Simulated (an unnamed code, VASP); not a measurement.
# Cross-check of NiTe between VASP and the unnamed code

Wanted: the spread between two codes on one cell, functional and k mesh.

Calculated with the unnamed code; plane waves, with VASP 6.6.1 beside it; single point at PBEsol.

### 1. The starting structure

The structure is hexagonal, space group P6_3/mmc (No. 194). Conventional cell: a = 3.980 Å, b = 3.980 Å, c = 5.380 Å, α = 90.00°, β = 90.00°, γ = 120.00°. Te has 6 Ni at 2.66 Å nearest. Nearest to Ni lie 6 Te at 2.66 Å and 2 Ni at 2.69 Å. Farther neighbours and most contacts between anions are not listed.

### 2. VASP: single point, PBEsol

With cell and atoms fixed, the geometry can't cause a difference; cores, projectors, grids and the points listed under the comparison can.

Lines of VASP's logs that name or quote its potential files are left out.

Input file INCAR:

```
SYSTEM = NiTe
PREC = Accurate
ENCUT = 400
EDIFF = 1E-05
NELM = 100
ISMEAR = 0
SIGMA = 0.05
LREAL = .FALSE.
ALGO = Normal
GGA = PS
NBANDS = 26
ISPIN = 2
MAGMOM = 0 0 1 1
LASPH = .TRUE.
LMAXMIX = 4
LORBIT = 11
LWAVE = .FALSE.
LCHARG = .FALSE.
KPAR = 4
```

Input file POSCAR:

```
NiTe
1.0
    3.9800000000      0.0000000000      0.0000000000
   -1.9900000000      3.4467811071      0.0000000000
    0.0000000000      0.0000000000      5.3800000000
Te Ni
2 2
Direct
    0.6666666667      0.3333333333      0.7500000000
    0.3333333333      0.6666666667      0.2500000000
    0.0000000000      0.0000000000      0.5000000000
    0.0000000000      0.0000000000      0.0000000000
```

Input file KPOINTS:

```
Automatic mesh
0
Gamma
6 6 4
0 0 0
```

Potentials, in the order of the species: Te and Ni (PBE family, release 64).

The run is started by

```console
mpirun -np 4 vasp_std
```

Numbers of over 12 decimals in the logs are rounded to 6 here.

The program printed:

```text
[banner, memory and clock lines left out]
running    4 mpi-ranks, on    1 nodes
 distrk:  each k-point on    1 cores,    4 groups
 distr:  one band on    1 cores,    1 groups

 POSCAR found type information on POSCAR TeNi
 POSCAR found :  2 types and       4 ions
|                                                                             |
|               ----> ADVICE to this user running VASP <----                  |
|                                                                             |
|     You enforced a specific xc type in the INCAR file but a different       |
|     [... a line on the potential file left out ...]
|     I HOPE YOU KNOW WHAT YOU ARE DOING!                                     |
|                                                                             |

 LDA part: xc-table for (Slater+PW92), standard interpolation
 POSCAR, INCAR and KPOINTS ok, starting setup
 FFT: planning ... GRIDC
 FFT: planning ... GRID_SOFT
 FFT: planning ... GRID
 WAVECAR not read
 entering main loop
       N       E                     dE             d eps       ncg     rms          rms(c)
DAV:   1     0.168957110374E+03    0.16896E+03   -0.11099E+04  2184   0.104E+03
DAV:   2    -0.100231031099E+02   -0.17898E+03   -0.16672E+03  2238   0.245E+02
DAV:   3    -0.209978909506E+02   -0.10975E+02   -0.10581E+02  2742   0.723E+01
DAV:   4    -0.212817023760E+02   -0.28381E+00   -0.28333E+00  2716   0.109E+01
DAV:   5    -0.212890183521E+02   -0.73160E-02   -0.73153E-02  2712   0.176E+00    0.178E+01
DAV:   6    -0.237547839503E+02   -0.24658E+01   -0.18647E+01  2362   0.742E+01    0.188E+01
DAV:   7    -0.201964721740E+02    0.35583E+01   -0.83523E+00  2602   0.589E+01    0.528E+00
DAV:   8    -0.202268425231E+02   -0.30370E-01   -0.66591E-01  2420   0.465E+00    0.272E+00
DAV:   9    -0.201961739560E+02    0.30669E-01   -0.71203E-02  2696   0.426E+00    0.140E+00
DAV:  10    -0.201957977125E+02    0.37624E-03   -0.38392E-03  2438   0.385E-01    0.912E-01
DAV:  11    -0.201952114086E+02    0.58630E-03   -0.11988E-03  2300   0.242E-01    0.222E-01
DAV:  12    -0.201948905712E+02    0.32084E-03   -0.80611E-04  3040   0.482E-01    0.897E-02
DAV:  13    -0.201948999678E+02   -0.93965E-05   -0.13306E-04  2286   0.671E-02    0.874E-02
DAV:  14    -0.201948977880E+02    0.21798E-05   -0.19635E-06  1162   0.134E-02
   1 F= -.20194898E+02 E0= -.20191578E+02  d E =-.663903E-02  mag=    -0.0110
```

Hardware: 4 MPI ranks of Intel Xeon 6975P-C (Granite Rapids), shared host.

From OUTCAR (step 2):

```text
ion  position               nearest neighbor table
   1  0.667  0.333  0.750-   3 2.66   4 2.66   3 2.66   4 2.66   3 2.66   4 2.66   2 3.54   2 3.54
                             2 3.54   2 3.54   2 3.54   2 3.54
   2  0.333  0.667  0.250-   3 2.66   4 2.66   3 2.66   4 2.66   3 2.66   4 2.66   1 3.54   1 3.54
                             1 3.54   1 3.54   1 3.54   1 3.54
   3  0.000  0.000  0.500-   1 2.66   2 2.66   1 2.66   2 2.66   1 2.66   2 2.66   4 2.69   4 2.69

  LATTYP: Found a hexagonal cell.
 ALAT       =     3.9800000000
 C/A-ratio  =     1.3517587940

 Subroutine GETGRP returns: Found 24 space group operations
 (whereof 12 operations were pure point group operations)

The static configuration has the point symmetry D_3d.
 The point group associated with its full space group is D_6h.

 Found     21 irreducible k-points:

   k-points           NKPTS =     21   k-points in BZ     NKDIM =     21   number of bands    NBANDS=     26

   dimension x,y,z NGX =    28 NGY =   28 NGZ =   36
   dimension x,y,z NGXF=    56 NGYF=   56 NGZF=   72

   ENCUT  =  400.0 eV  29.40 Ry    5.42 a.u.   6.49  6.49  8.77*2*pi/ulx,y,z

   NELECT =      32.0000    total number of electrons

 k-points in reciprocal lattice and weights: Automatic mesh
   0.00000000  0.00000000  0.00000000       0.007
   0.16666667  0.00000000  0.00000000       0.042
   0.33333333  0.00000000  0.00000000       0.042
   0.50000000  0.00000000  0.00000000       0.021
   0.16666667  0.16666667  0.00000000       0.042
   0.33333333  0.16666667  0.00000000       0.083
   0.33333333  0.33333333  0.00000000       0.014
   0.00000000  0.00000000  0.25000000       0.014
   0.16666667  0.00000000  0.25000000       0.083
[...]
0.33333333  0.16666667  0.50000000       0.083
   0.33333333  0.33333333  0.50000000       0.014

 average (electrostatic) potential at core
       1 -85.6578       2 -85.6578       3 -81.7455       4 -81.7455

 E-fermi :   9.2822

 spin component 1
 k-point     1 :       0.0000    0.0000    0.0000
  band No.  band energies     occupation
    ...
     11       8.0388      1.00000
     12       8.0388      1.00000
     13       8.3873      1.00000
     14       8.3873      1.00000
     15       9.0588      1.00000
     16      10.6166      0.00000
     17      10.6831      0.00000
     18      10.6831      0.00000
     19      11.5258      0.00000
     20      12.8182      0.00000
    ...

 k-point     2 :       0.1667    0.0000    0.0000
  band No.  band energies     occupation
    ...
     11       7.6651      1.00000
     12       8.0133      1.00000
     13       8.0406      1.00000
     14       8.1220      1.00000
     15       8.9570      1.00000
     16       9.6668      0.00000
     17      10.5918      0.00000
     18      10.9162      0.00000
     19      12.8337      0.00000
     20      13.8252      0.00000
    ...

 k-point     3 :       0.3333    0.0000    0.0000
  band No.  band energies     occupation
    ...
     12       7.6645      1.00000
     13       7.9730      1.00000
     14       8.0481      1.00000
     15       8.4228      1.00000
     16       8.7155      1.00000
     17      10.0195      0.00000
     18      11.2701      0.00000
     19      12.4211      0.00000
     20      13.7580      0.00000
     21      13.8025      0.00000
    ...

 k-point     4 :       0.5000    0.0000    0.0000
  band No.  band energies     occupation
    ...
     12       7.5981      1.00000
     13       7.7939      1.00000
     14       7.9723      1.00000
     15       8.0553      1.00000
     16       8.3983      1.00000
     17       9.7652      0.00000
     18      11.4067      0.00000
     19      12.2740      0.00000
     20      13.3170      0.00000
     21      13.6996      0.00000
    ...

 k-point     5 :       0.1667    0.1667    0.0000
  band No.  band energies     occupation
    ...
     11       7.5016      1.00000
     12       7.8753      1.00000
     13       7.9900      1.00000
     14       8.0386      1.00000
     15       8.7235      1.00000
     16       9.7445      0.00000
     17       9.8676      0.00000
     18      10.1498      0.00000
     19      12.8571      0.00000
     20      13.6939      0.00000
    ...

 k-point     6 :       0.3333    0.1667    0.0000
  band No.  band energies     occupation
    ...
     12       7.6690      1.00000
     13       7.9660      1.00000
     14       8.0375      1.00000
     15       8.0764      1.00000
     16       8.7988      1.00000
     17       9.4285      0.00002
     18       9.9676      0.00000
     19      11.9281      0.00000
     20      13.3372      0.00000
     21      15.3641      0.00000
    ...

  Total       -1.4497078     -1.4497078     -2.9169812     -0.0000000      0.0000000      0.0000000
  in kB      -31.4711066    -31.4711066    -63.3235362     -0.0000000      0.0000000      0.0000000
  external PRESSURE =     -42.0885831 kB  Pullay stress =       0.0000000 kB

  energy-cutoff  :      400.00
  volume of cell :       73.80
      direct lattice vectors                 reciprocal lattice vectors
     3.980000000  0.000000000  0.000000000     0.251256281  0.145062882  0.000000000
    -1.990000000  3.446781107  0.000000000     0.000000000  0.290125763  0.000000000
     0.000000000  0.000000000  5.380000000     0.000000000  0.000000000  0.185873606

 POSITION                                       TOTAL-FORCE (eV/Angst)
 -----------------------------------------------------------------------------------
      1.99000      1.14893      4.03500        -0.000000      0.000000      0.000000
     -0.00000      2.29785      1.34500         0.000000     -0.000000      0.000000
      0.00000      0.00000      2.69000         0.000000      0.000000      0.000000
      0.00000      0.00000      0.00000         0.000000      0.000000      0.000000
 -----------------------------------------------------------------------------------
    total drift:                                0.000000     -0.000000      0.000000

  FREE ENERGIE OF THE ION-ELECTRON SYSTEM (eV)
  ---------------------------------------------------
  free  energy   TOTEN  =       -20.1948977880 eV

  energy  without entropy=      -20.1882587533  energy(sigma->0) =      -20.19157827

 total charge
# of ion       s       p       d       tot
------------------------------------------
    1        1.384   1.870   0.089   3.342
    2        1.384   1.870   0.089   3.342
    3        0.397   0.412   8.456   9.265
    4        0.397   0.412   8.456   9.265
--------------------------------------------------
tot          3.562   4.564  17.089  25.215

 magnetization (x)
# of ion       s       p       d       tot
------------------------------------------
    1       -0.000  -0.001  -0.000  -0.001
    2       -0.000  -0.001  -0.000  -0.001
    3       -0.000  -0.000  -0.006  -0.006
    4       -0.000  -0.000  -0.006  -0.006
--------------------------------------------------
tot         -0.001  -0.002  -0.011  -0.015

[... 6 further parts left out ...]
```

The moments of the start collapse, so the state is non-magnetic; other starts or orders were not tried.

(Continued in part 2 of 2.)

[Lines on the potential files, build, host, timing and source positions are cut from VASP's logs without a mark.]

[Logs are printed without paths, hosts, clocks, repeated set-up lines and the standing remarks that a program may print on its own settings, such as how far it seeks lower states.]

[Hosts, paths, dates, database ids (printed as entryN), source tags and the programs' standing remarks are cut or masked in the printed files.]
